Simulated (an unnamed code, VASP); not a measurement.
# TaC: VASP beside the unnamed code

One calculation is typed for both programs; each brings its own data sets. How far apart do they land? The cell is taken from a series of runs on this material, whose earlier steps may have relaxed, scaled, displaced or heated it; both programs get it as it stands.

Method: plane waves, with VASP 6.6.1 beside it; PBE with D3(BJ) and PBE, in the unnamed code.

## Step 1: Starting point

Symmetry: Fm-3m, No. 225, cubic system. Conventional cell: a = 4.444 Å, b = 4.444 Å, c = 4.444 Å, α = 90.00°, β = 90.00°, γ = 90.00°. Nearest to Ta lie 6 C at 2.22 Å. Nearest to C lie 6 Ta at 2.22 Å. Farther neighbours are not listed.

## Step 2: VASP: zone-centre phonons, PBE with D3(BJ)

Second derivatives magnify differences that forces hide, and they need a tight electronic threshold.

Lines of VASP's logs that name or quote its potential files are left out.

Input file INCAR:

```
SYSTEM = TaC
PREC = Accurate
ENCUT = 600
EDIFF = 1E-08
NELM = 120
ISMEAR = 1
SIGMA = 0.2
LREAL = .FALSE.
ALGO = Normal
GGA = PE
IVDW = 12
NBANDS = 13
LASPH = .TRUE.
LORBIT = 11
LWAVE = .FALSE.
LCHARG = .FALSE.
ISIF = 2
IBRION = 6
NFREE = 2
POTIM = 0.015
NSW = 1
GGA_COMPAT = .FALSE.
KPAR = 2
```

Input file POSCAR:

```
TaC
1.0
    0.0000000000      2.2221483623      2.2221483623
    2.2221483623      0.0000000000      2.2221483623
    2.2221483623      2.2221483623      0.0000000000
Ta C
1 1
Direct
    0.0000000000      0.0000000000      0.0000000000
    0.5000000000      0.5000000000      0.5000000000
```

Input file KPOINTS:

```
Automatic mesh
0
Gamma
16 16 16
0 0 0
```

PAW data sets: Ta_pv and C (PBE family, release 64).

Command:

```bash
mpirun -np 2 vasp_std
```

Numbers of over 12 decimals in the logs are rounded to 6 here.

Log:

```text
[banner, memory and clock lines left out]
running    2 mpi-ranks, on    1 nodes
 distrk:  each k-point on    1 cores,    2 groups
 distr:  one band on    1 cores,    1 groups

 POSCAR found type information on POSCAR TaC
 POSCAR found :  2 types and       2 ions
 LDA part: xc-table for (Slater+PW92), standard interpolation
 POSCAR, INCAR and KPOINTS ok, starting setup
 FFT: planning ... GRIDC
 FFT: planning ... GRID_SOFT
 FFT: planning ... GRID
 WAVECAR not read
 entering main loop
       N       E                     dE             d eps       ncg     rms          rms(c)
DAV:   1     0.876862880004E+02    0.87686E+02   -0.86170E+03  3770   0.126E+03
DAV:   2    -0.226677022263E+02   -0.11035E+03   -0.10537E+03  4565   0.315E+02
DAV:   3    -0.256489202487E+02   -0.29812E+01   -0.29568E+01  4641   0.464E+01
DAV:   4    -0.256692853878E+02   -0.20365E-01   -0.20357E-01  4140   0.416E+00
DAV:   5    -0.256694218034E+02   -0.13642E-03   -0.13641E-03  4572   0.316E-01    0.249E+01
DAV:   6    -0.222481284137E+02    0.34213E+01   -0.92643E+00  4322   0.271E+01    0.919E+00
DAV:   7    -0.222232703463E+02    0.24858E-01   -0.43913E-01  4310   0.518E+00    0.606E+00
DAV:   8    -0.222013611170E+02    0.21909E-01   -0.10733E-01  4425   0.257E+00    0.129E+00
DAV:   9    -0.221948378156E+02    0.65233E-02   -0.16200E-02  4350   0.830E-01    0.122E-01
DAV:  10    -0.221948737336E+02   -0.35918E-04   -0.78063E-04  4675   0.331E-01    0.418E-02
DAV:  11    -0.221948447898E+02    0.28944E-04   -0.56006E-05  4464   0.758E-02    0.919E-03
DAV:  12    -0.221948438132E+02    0.97660E-06   -0.78002E-06  4460   0.247E-02    0.302E-03
DAV:  13    -0.221948433030E+02    0.51023E-06   -0.15610E-07  4662   0.368E-03    0.304E-03
DAV:  14    -0.221948432968E+02    0.62194E-08   -0.72979E-08  4410   0.199E-03
   1 F= -.23121584E+02 E0= -.23122589E+02  d E =0.301477E-02
[...]
2 F= -.23120099E+02 E0= -.23121099E+02  d E =0.299757E-02
[...]
3 F= -.23120099E+02 E0= -.23121099E+02  d E =0.299756E-02
[...]
4 F= -.23120099E+02 E0= -.23121098E+02  d E =0.299758E-02
 Finite differences progress:
  Degree of freedom:   2/  2
  Displacement:        1/  2
  Total:               3/  4
 bond charge predicted
       N       E                     dE             d eps       ncg     rms          rms(c)
DAV:   1    -0.221949959820E+02   -0.16385E-02   -0.14871E+00  9174   0.811E+00    0.223E-01
DAV:   2    -0.221938488619E+02    0.11471E-02   -0.83666E-03 10954   0.744E-01    0.114E-01
DAV:   3    -0.221933423583E+02    0.50650E-03   -0.13896E-03 10313   0.312E-01    0.240E-02
DAV:   4    -0.221933574244E+02   -0.15066E-04   -0.19120E-04 10574   0.103E-01    0.183E-02
DAV:   5    -0.221933575041E+02   -0.79719E-07   -0.32931E-06 11029   0.199E-02    0.432E-03
DAV:   6    -0.221933574873E+02    0.16824E-07   -0.32628E-07 10613   0.608E-03    0.141E-03
DAV:   7    -0.221933574925E+02   -0.52701E-08   -0.66638E-08 10464   0.223E-03
   5 F= -.23120099E+02 E0= -.23121098E+02  d E =0.299759E-02
 Finite differences progress:
  Degree of freedom:   2/  2
  Displacement:        2/  2
  Total:               4/  4
```

From OUTCAR (step 2):

```text
ion  position               nearest neighbor table
   1  0.000  0.000  0.000-   2 2.22   2 2.22   2 2.22   2 2.22   2 2.22   2 2.22
   2  0.500  0.500  0.500-   1 2.22   1 2.22   1 2.22   1 2.22   1 2.22   1 2.22

  LATTYP: Found a face centered cubic cell.
 ALAT       =     4.4442967246

 Subroutine GETGRP returns: Found 48 space group operations
 (whereof 48 operations were pure point group operations)

The static configuration has the point symmetry O_h .

 Found    145 irreducible k-points:

   k-points           NKPTS =    145   k-points in BZ     NKDIM =    145   number of bands    NBANDS=     13

   dimension x,y,z NGX =    28 NGY =   28 NGZ =   28
   dimension x,y,z NGXF=    56 NGYF=   56 NGZF=   56

   ENCUT  =  600.0 eV  44.10 Ry    6.64 a.u.   6.28  6.28  6.28*2*pi/ulx,y,z

   NELECT =      15.0000    total number of electrons

 k-points in reciprocal lattice and weights: Automatic mesh
   0.00000000  0.00000000  0.00000000       0.000
   0.06250000  0.00000000  0.00000000       0.002
   0.12500000  0.00000000  0.00000000       0.002
   0.18750000  0.00000000  0.00000000       0.002
   0.25000000  0.00000000  0.00000000       0.002
   0.31250000  0.00000000  0.00000000       0.002
   0.37500000  0.00000000  0.00000000       0.002
   0.43750000  0.00000000  0.00000000       0.002
   0.50000000  0.00000000  0.00000000       0.001
[...]
-0.31250000  0.50000000  0.18750000       0.003
  -0.25000000  0.50000000  0.25000000       0.001

 Edisp (eV)   -0.92674

 average (electrostatic) potential at core
       1 -35.1599       2 -46.6168

 E-fermi :   8.4488

 k-point     1 :       0.0000    0.0000    0.0000
  band No.  band energies     occupation
    ...
      6       7.1099      2.00000
      7       7.1233      2.00000
      8       7.9681      2.00353
      9       8.0009      2.00685
     10       8.0009      2.00685
     11       9.1328     -0.00001
     12       9.1534     -0.00001
     13      15.1335      0.00000

 k-point     2 :       0.0625    0.0000    0.0000
  band No.  band energies     occupation
    ...
      6       6.8544      2.00000
      7       6.8698      2.00000
      8       7.6188      2.00000
      9       7.6307      2.00000
     10       8.3555      1.70226
     11       9.9803     -0.00000
     12       9.9903     -0.00000
     13      15.3507      0.00000

 k-point     3 :       0.1250    0.0000    0.0000
  band No.  band energies     occupation
    ...
      5       5.4720      2.00000
      6       5.9845      2.00000
      7       5.9923      2.00000
      8       7.7933      2.00004
      9       7.7968      2.00004
     10       8.7775     -0.04211
     11      11.3387     -0.00000
     12      11.3445     -0.00000
     13      15.9168      0.00000

 Edisp (eV)   -0.92674

  Total       0.10579     0.08819     0.08819    -0.00000     0.00000     0.00000
  in kB       7.72360     6.43872     6.43872    -0.00000     0.00000     0.00000
  external pressure =        6.87 kB  Pullay stress =        0.00 kB

  energy-cutoff  :      600.00
  volume of cell :       21.95
      direct lattice vectors                 reciprocal lattice vectors
     0.000000000  2.222148362  2.222148362    -0.225007479  0.225007479  0.225007479
     2.222148362  0.000000000  2.222148362     0.225007479 -0.225007479  0.225007479
     2.222148362  2.222148362  0.000000000     0.225007479  0.225007479 -0.225007479

 POSITION                                       TOTAL-FORCE (eV/Angst)
 -----------------------------------------------------------------------------------
      0.00000      0.00000      0.00000        -0.197847      0.000000      0.000000
      2.20715      2.22215      2.22215         0.197847      0.000000      0.000000
 -----------------------------------------------------------------------------------
    total drift:                               -0.000056      0.000000      0.000000

  FREE ENERGIE OF THE ION-ELECTRON SYSTEM (eV)
  ---------------------------------------------------
  free  energy   TOTEN  =       -23.1200986196 eV

  energy  without entropy=      -23.1230962132  energy(sigma->0) =      -23.12109782

 Eigenvectors and eigenvalues of the dynamical matrix
 ----------------------------------------------------

   1 f  =   16.918485 THz   106.301979 2PiTHz  564.339929 cm-1    69.969202 meV
             X         Y         Z           dx          dy          dz
      0.000000  0.000000  0.000000     0.000000    0.249509    0.000000
      2.222148  2.222148  2.222148     0.000000   -0.968373    0.000000

   2 f  =   16.918485 THz   106.301979 2PiTHz  564.339929 cm-1    69.969202 meV
             X         Y         Z           dx          dy          dz
      0.000000  0.000000  0.000000    -0.249509    0.000000    0.000000
      2.222148  2.222148  2.222148     0.968373    0.000000    0.000000

   3 f  =   16.918485 THz   106.301979 2PiTHz  564.339929 cm-1    69.969202 meV
             X         Y         Z           dx          dy          dz
      0.000000  0.000000  0.000000     0.000000    0.000000   -0.249509
      2.222148  2.222148  2.222148     0.000000    0.000000    0.968373

   4 f/i=    0.000286 THz     0.001800 2PiTHz    0.009556 cm-1     0.001185 meV
             X         Y         Z           dx          dy          dz
      0.000000  0.000000  0.000000     0.968373    0.000000    0.000000
      2.222148  2.222148  2.222148     0.249509    0.000000    0.000000

   5 f/i=    0.000286 THz     0.001800 2PiTHz    0.009556 cm-1     0.001185 meV
             X         Y         Z           dx          dy          dz
      0.000000  0.000000  0.000000     0.000000    0.000000    0.968373
      2.222148  2.222148  2.222148     0.000000    0.000000    0.249509

   6 f/i=    0.000286 THz     0.001800 2PiTHz    0.009556 cm-1     0.001185 meV
             X         Y         Z           dx          dy          dz
      0.000000  0.000000  0.000000     0.000000   -0.968373    0.000000
      2.222148  2.222148  2.222148     0.000000   -0.249509    0.000000

 ELASTIC MODULI CONTR FROM IONIC RELAXATION (kBar)
 Direction    XX          YY          ZZ          XY          YZ          ZX
 --------------------------------------------------------------------------------
 XX           0.0000      0.0000      0.0000      0.0000      0.0000      0.0000
 YY           0.0000      0.0000      0.0000      0.0000      0.0000      0.0000
 ZZ           0.0000      0.0000      0.0000      0.0000      0.0000      0.0000
 XY           0.0000      0.0000      0.0000      0.0000      0.0000      0.0000
 YZ           0.0000      0.0000      0.0000      0.0000      0.0000      0.0000
 ZX           0.0000      0.0000      0.0000      0.0000      0.0000      0.0000
 --------------------------------------------------------------------------------

 total charge
# of ion       s       p       d       tot
------------------------------------------
    1        0.304   6.278   2.398   8.980
    2        0.865   1.592   0.000   2.457
--------------------------------------------------
tot          1.169   7.871   2.398  11.437

[... 3 further parts left out ...]
```

CONTCAR:

```
TaC
   1.00000000000000
     0.0000000000000000    2.2221483623000000    2.2221483623000000
     2.2221483623000000    0.0000000000000000    2.2221483623000000
     2.2221483623000000    2.2221483623000000    0.0000000000000000
  Ta              C
     1     1
Direct
     0.0000000000000000    0.0000000000000000    0.0000000000000000
     0.5033751121784853    0.4966248878215146    0.4966248878215145
```

This run has no spin polarisation. Its electron count is odd, so without a moment it is a metal by construction. The last energy, forces, stress and levels in OUTCAR belong to the last displaced cell, not to the cell of POSCAR. Dispersion corrections of this kind ignore metallic screening and tend to overbind metals.

Levels, forces or a CONTCAR printed for this step are those of its last displaced cell, not of the structure at rest.

## Step 3: unnamed code: zone-centre phonons, PBE with D3(BJ)

The unnamed code runs on its default PAW (the set named soft_2) files.

The same cell, functional, mesh and smearing now go to the unnamed code, which takes its cutoff from its data sets.

Input file input.yaml:

```yaml
crystal:
  lattice:
    - [0.0, 2.2221483623, 2.2221483623]
    - [2.2221483623, 0.0, 2.2221483623]
    - [2.2221483623, 2.2221483623, 0.0]
  atoms:
    - { symbol: Ta, position: [0.0, 0.0, 0.0] }
    - { symbol: C, position: [0.5, 0.5, 0.5] }
kpoints:
  mp_grid: { grid: [16, 16, 16] }
hamiltonian:
  xc: pbe
  dispersion: d3bj
scf:
  occupations: { method: methfessel_paxton, width: 0.2 }
output:
  eigenvalues: true
phonons:
  method: dfpt
```

Command:

```bash
dft run input.yaml --threads 4 --pin off --max-ram 16384MiB --backend cpu --events-out ev --progress --plain --runs-dir out
```

Log:

```text
Engine: dft, aarch64-unknown-linux-gnu
Pseudopotentials: kind: paw
Pseudopotential: Ta, paw, valence charge 13, recommended cutoff 420 eV (normal), Ta.paw
Pseudopotential: C, paw, valence charge 4, recommended cutoff 420 eV (normal), C.paw
Functional definition: PBE
  parameter kappa = 0.804
  parameter beta = 0.066725
  exchange = pbe_x(kappa = kappa, mu = beta*pi^2/3)
  correlation = pbe_c(beta = beta)
Crystal: 2 atoms, lattice volume = 21.946 Å³
Basis set: ecut = 420 eV, 411 PW (Γ), exchange–correlation on 48×48×48 points (8 copies of the dense FFT grid, shifted against one another)
Bands: 13, of which v1, the nominal top of the filled ones, is band 9 counted from 1 (8 counted from 0)
Symmetry: 48 space group operations
k-points: 349 of 4096 (irreducible under 8 space group operations, time reversal used)
Non-local potential: Ta, projectors of the file, l = 0: 3, l = 1: 2, l = 2: 2, l = 3: 1
Non-local potential: C, projectors of the file, l = 0: 2, l = 1: 2, l = 2: 1
PAW form: soft (Blöchl's): semilocal exchange-correlation on the pseudo side does not see the compensation charge
PAW one-centre angular grid: Ta, 590 points (default); XC on 64 Gauss nodes
PAW one-centre angular grid: C, 110 points (default); XC on 64 Gauss nodes
Initial density: superposition of atomic densities (neutral atoms: chi_scale 0, normalization atom), corrected by the library's trained network
Initial wavefunctions: pseudopotential atomic-orbital guess
Functional: x = pbe(κ = 0.804, μ = 0.219515), c = pbe(β = 0.066725)
SCF iter   1: F=—  HF=-10185.306503 eV  |F-HF|=—  |Δ(HF+E_count)|=         —  Δρ=1.87e-3  dr2=4.93e-4  ethr=1.77e-3  ⟨swp⟩=5.1  Hψ=52826  notcnv=0  defer=42
automatic band count: the SCF goes on with 17 bands, as 13 were too few: they end inside the smearing window of the response
preconditioner: auto → none  [metal: Δε(μ)=0.051 eV  Ē_g=14.756 eV  σ=0.200 eV  W_gap=0.22  n_scr=8 (ndim 8)  ℏωp=23.8 eV  f_vac=0.000  D(μ)=0.30/eV (n_scr^D=0)  sad-step TF]
SCF iter   2: F=—  HF=-10185.306246 eV  |F-HF|=—  |Δ(HF+E_count)|=   2.58e-4  S|Δr|=    0.00e0  Δρ=1.34e-3  dr2=3.39e-4  ethr=2.90e-6  ⟨swp⟩=2.2  Hψ=10136  notcnv=0  defer=42
SCF iter   3: F=—  HF=-10185.306276 eV  |F-HF|=—  |Δ(HF+E_count)|=   3.03e-5  S|Δr|=    0.00e0  Δρ=3.01e-4  dr2=8.71e-6  ethr=2.00e-6  ⟨swp⟩=2.1  Hψ=6321  notcnv=0  defer=42
SCF iter   4: F=—  HF=-10185.306276 eV  |F-HF|=—  |Δ(HF+E_count)|=   2.67e-7  S|Δr|=    0.00e0  Δρ=7.39e-5  dr2=3.78e-7  ethr=5.12e-8  ⟨swp⟩=1.9  Hψ=5857  notcnv=0  defer=42
SCF iter   5: F=—  HF=-10185.306276 eV  |F-HF|=—  |Δ(HF+E_count)|=   6.30e-8  S|Δr|=    0.00e0  Δρ=5.17e-6  dr2=3.37e-9  ethr=2.22e-9  ⟨swp⟩=2.4  Hψ=6440  notcnv=0  defer=42
SCF iter   6: F=—  HF=-10185.306276 eV  |F-HF|=—  |Δ(HF+E_count)|=  7.28e-11  S|Δr|=    0.00e0  Δρ=8.67e-7  dr2=1.17e-10  ethr=1.99e-11  ⟨swp⟩=2.5  Hψ=7616  notcnv=0  defer=42
SCF iter   7: F=-10185.306276 eV  HF=-10185.306276 eV  |F-HF|=7.28e-12  |Δ(HF+E_count)|=  3.64e-12  S|Δr|=    0.00e0  Δρ=3.34e-7  dr2=8.44e-12  ethr=1.00e-12  ⟨swp⟩=9.1  Hψ=25901  notcnv=0
SCF 1 converged in 7 iterations: F = -10185.306276 eV  dr2 = 8.44e-12
  greatest PAW one-centre occupation: 0.999 electrons in one spin orbital (limit 2), on the Ta atom at site 0 (counted from 0), in its partial waves of l = 0
DFPT response loops at Γ: preconditioner auto → Kerker (q_TF=auto, 2.615 Å⁻¹) (partly filled bands, converged f_vac=0.000); β = 1.00, the filter's whole step (`scf.mixing.beta` (0.50) is not read by the response loops under this deck's `scf.mixing.preconditioner`; to damp them name `kerker` or `kerker_dos`, under which they read `scf.mixing.beta`, and type it under 1.00, their step now; both keys bind the ground state too); Broyden in place of MSR1
SCF converged after 7 iterations
Stability not checked: this state was not tested for a lower state beside it, because cold or Methfessel-Paxton smearing, or corrected tetrahedra, fill the levels in a way that the test cannot read (fill_not_monotonic; see scf.lower_state_search)
Free energy (F): -10185.306276 eV
Harris-Foulkes:  -10185.306276 eV  (|F-HF|=7.28e-12)
Internal energy: -10185.309346 eV  (E = F + TS)
E sigma→0 (E₀):  -10185.307043 eV
Entropy (-TS):   0.003070 eV (1.535 meV/atom)
Fermi energy:    20.161860 eV
--- Per-component energies (eV) ---
  E_band       = -61.647359
  E_kinetic    = 457.810982
  E_local      = -548.040887  (includes V_loc(G=0)·N_el)
  E_nonlocal   = 41.136441
  E_hartree    = 186.853470
  E_xc         = -268.402857
  E_vxc        = -266.142226  (∫ρ·V_xc dr)
  E_paw        = -8496.044827  (= ΣΔE_a)
  E_vpaw       = -120.118782  (= ΣTr[D̂ρ^β])
  E_aug_tail   = 0.000141  (compensation charges beyond the density's cutoff)
  E_ewald      = -1557.694784
  E_disp       = -0.927026  (pairwise vdW)
  E_smearing   = 0.003070  (= −TS)
  E_closure    = 0.000000  (closes the sum)
  Σ components = -10185.306276   (vs F -10185.306276, Δ=0.00e0)
--- Band table (eV; the first three rows and the last of 349) ---
  k-point 0: bands = [... 5 lower, 18.8390, 18.8390, 18.8390, 19.6863, 19.6863, 19.6863, 20.8558, 20.8558, ... 4 higher]
  k-point 1: bands = [... 5 lower, 18.2304, 18.5772, 18.5772, 19.3332, 19.3332, 20.0579, 21.6910, 21.6910, ... 4 higher]
  k-point 2: bands = [... 5 lower, 17.1922, 17.6998, 17.6998, 19.5106, 19.5106, 20.4817, 23.0416, 23.0416, ... 4 higher]
  k-point 348: bands = [... 5 lower, 14.8586, 15.1615, 15.1615, 21.8088, 21.8088, 24.3505, 25.2286, 26.6520, ... 4 higher]
--- Phonons (Γ-DFPT): 2 representative perturbations + reference, on 349 of 4096 k-points (Σ response iterations 6) ---
  k mesh reduced under 8 symmetry operations, with k and −k counted as one. Each operation leaves every solved perturbation unchanged. A smaller set is not used because it would not reduce the number of displacements times k-points to solve
  ASR residual: 2.109e-4 → 0.000e0 eV/Å²; symmetrization residual: 4.248e-7 eV/Å²
  pairwise dispersion correction: d3bj (s6 = 1.0, s8 = 0.7875, a1 = 0.4289, a2_bohr = 4.4407), with the weights of each atom's references fixed at the reference crystal's, and the forces and stress that the weights' published response gives there kept as a pressure on the atom's counted neighbours (hamiltonian.dispersion)
  ASR residual per site (eV/Å²): 2.11e-4 1.04e-4
  Γ frequencies (cm⁻¹): 0.00 0.00 0.00 564.23 564.23 564.23
  non-analytic LO–TO correction: not included (Born effective charges unavailable; polar crystals: no LO–TO splitting at Γ)
```

Wall time 8.2 s (4 threads of Arm Neoverse V1, shared host); peak memory 0.59 GiB.

In the SCF lines HF is the Harris–Foulkes energy and dr2 the Hartree energy of the density residual, in eV; the loop may stop once dr2 is under the threshold and the program's other checks hold. Hψ counts applications of the Hamiltonian.

## Step 4: Comparison

Known differences besides the potentials themselves: the data sets hold 17 valence electrons in the unnamed code (on its default PAW (the set named soft_2) files) and 15 in VASP; the cutoff is 420 eV in the unnamed code and 600 eV in VASP; the unnamed code takes the dispersion share of the force constants at frozen C6 weights, VASP differentiates the full forces; VASP uses finite displacements, the unnamed code perturbation theory. Total energies have different zeros and are not compared.

Compared:

| quantity | unnamed code | VASP | difference |
| --- | --- | --- | --- |
| optical mode 1 to 3 (cm⁻¹) | 564.2 | 564.3 | -0.02 % |

Modes are paired by rising frequency, not by their patterns, so a pair may set unlike modes beside each other; they are those without the splitting of longitudinal modes.

(Continued in part 2 of 2.)

[Lines on the potential files, build, host, timing and source positions are cut from VASP's logs without a mark.]

[Logs are printed without paths, hosts, clocks, repeated set-up lines and the standing remarks that a program may print on its own settings, such as how far it seeks lower states.]

[Hosts, paths, dates, database ids (printed as entryN), source tags and the programs' standing remarks are cut or masked in the printed files.]

[VASP runs that did not converge can be left out without a line of their own.]
